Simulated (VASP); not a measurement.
A run of VASP 6.6.1 is set up as follows.

File INCAR:

```
PREC = Accurate
ENCUT = 520
EDIFF = 1E-7
ISMEAR = 1
SIGMA = 0.15
LREAL = F
LASPH = T
NELM = 60
ALGO = Normal
ISIF = 2
LWAVE = F
LCHARG = T
GGA = PE
LELF = T
LVHAR = T
NBANDS = 52
```

KPOINTS

```
Automatic mesh
0
Gamma
  3 3 3
```

POSCAR

```
Mo5Os2
1.0
    4.9244980000      0.0000000000      0.0000000000
    0.0000000000      4.9244980000      0.0000000000
    0.0000000000      0.0000000000      4.9244980000
Os Mo
2 5
Direct
    0.0004562902      0.0112634831      0.0250098589
    0.5239600057      0.4957638322      0.4929743093
    0.0607257836     -0.3745364502      0.6908450364
    0.5038464834      0.7466813876      0.0057646485
    0.7267916445      0.0065121359      0.5071359558
    0.4899494324      0.2419332894     -0.0175546827
    0.0072594201      0.4860274083      0.2155846139
```

Potentials or basis: VASP PAW PBE potentials, release 64 (Os, Mo_sv).

Run with:

```console
$ cat potpaw_PBE.64/Os/POTCAR potpaw_PBE.64/Mo_sv/POTCAR > POTCAR
$ mpirun -np 1 vasp_std > vasp.out
```

Problem. Predict the largest force.

Solution. 2.290 eV/Å.

Problem. What does it give for the band gap on the k mesh?

Solution. None (metal or under the smearing width).

Problem. What does it give for the pressure?

Solution. 0.9 GPa.

Stress tensor (GPa, compression positive):
```
-3.58 -2.39 -0.25
-2.39  5.57  4.52
-0.25  4.52  0.73
```

Caveat: the k mesh is coarse (spacing up to 0.43 Å⁻¹), so the values aren't converged. The run has no spin-orbit coupling, so splittings on Os are missing.

Time and hardware: the PBE single point behind this (7 atoms in its input) took 1.9 min (wall time) on one MPI rank of Intel Xeon Platinum 8488C (Sapphire Rapids). The host was shared with other jobs.
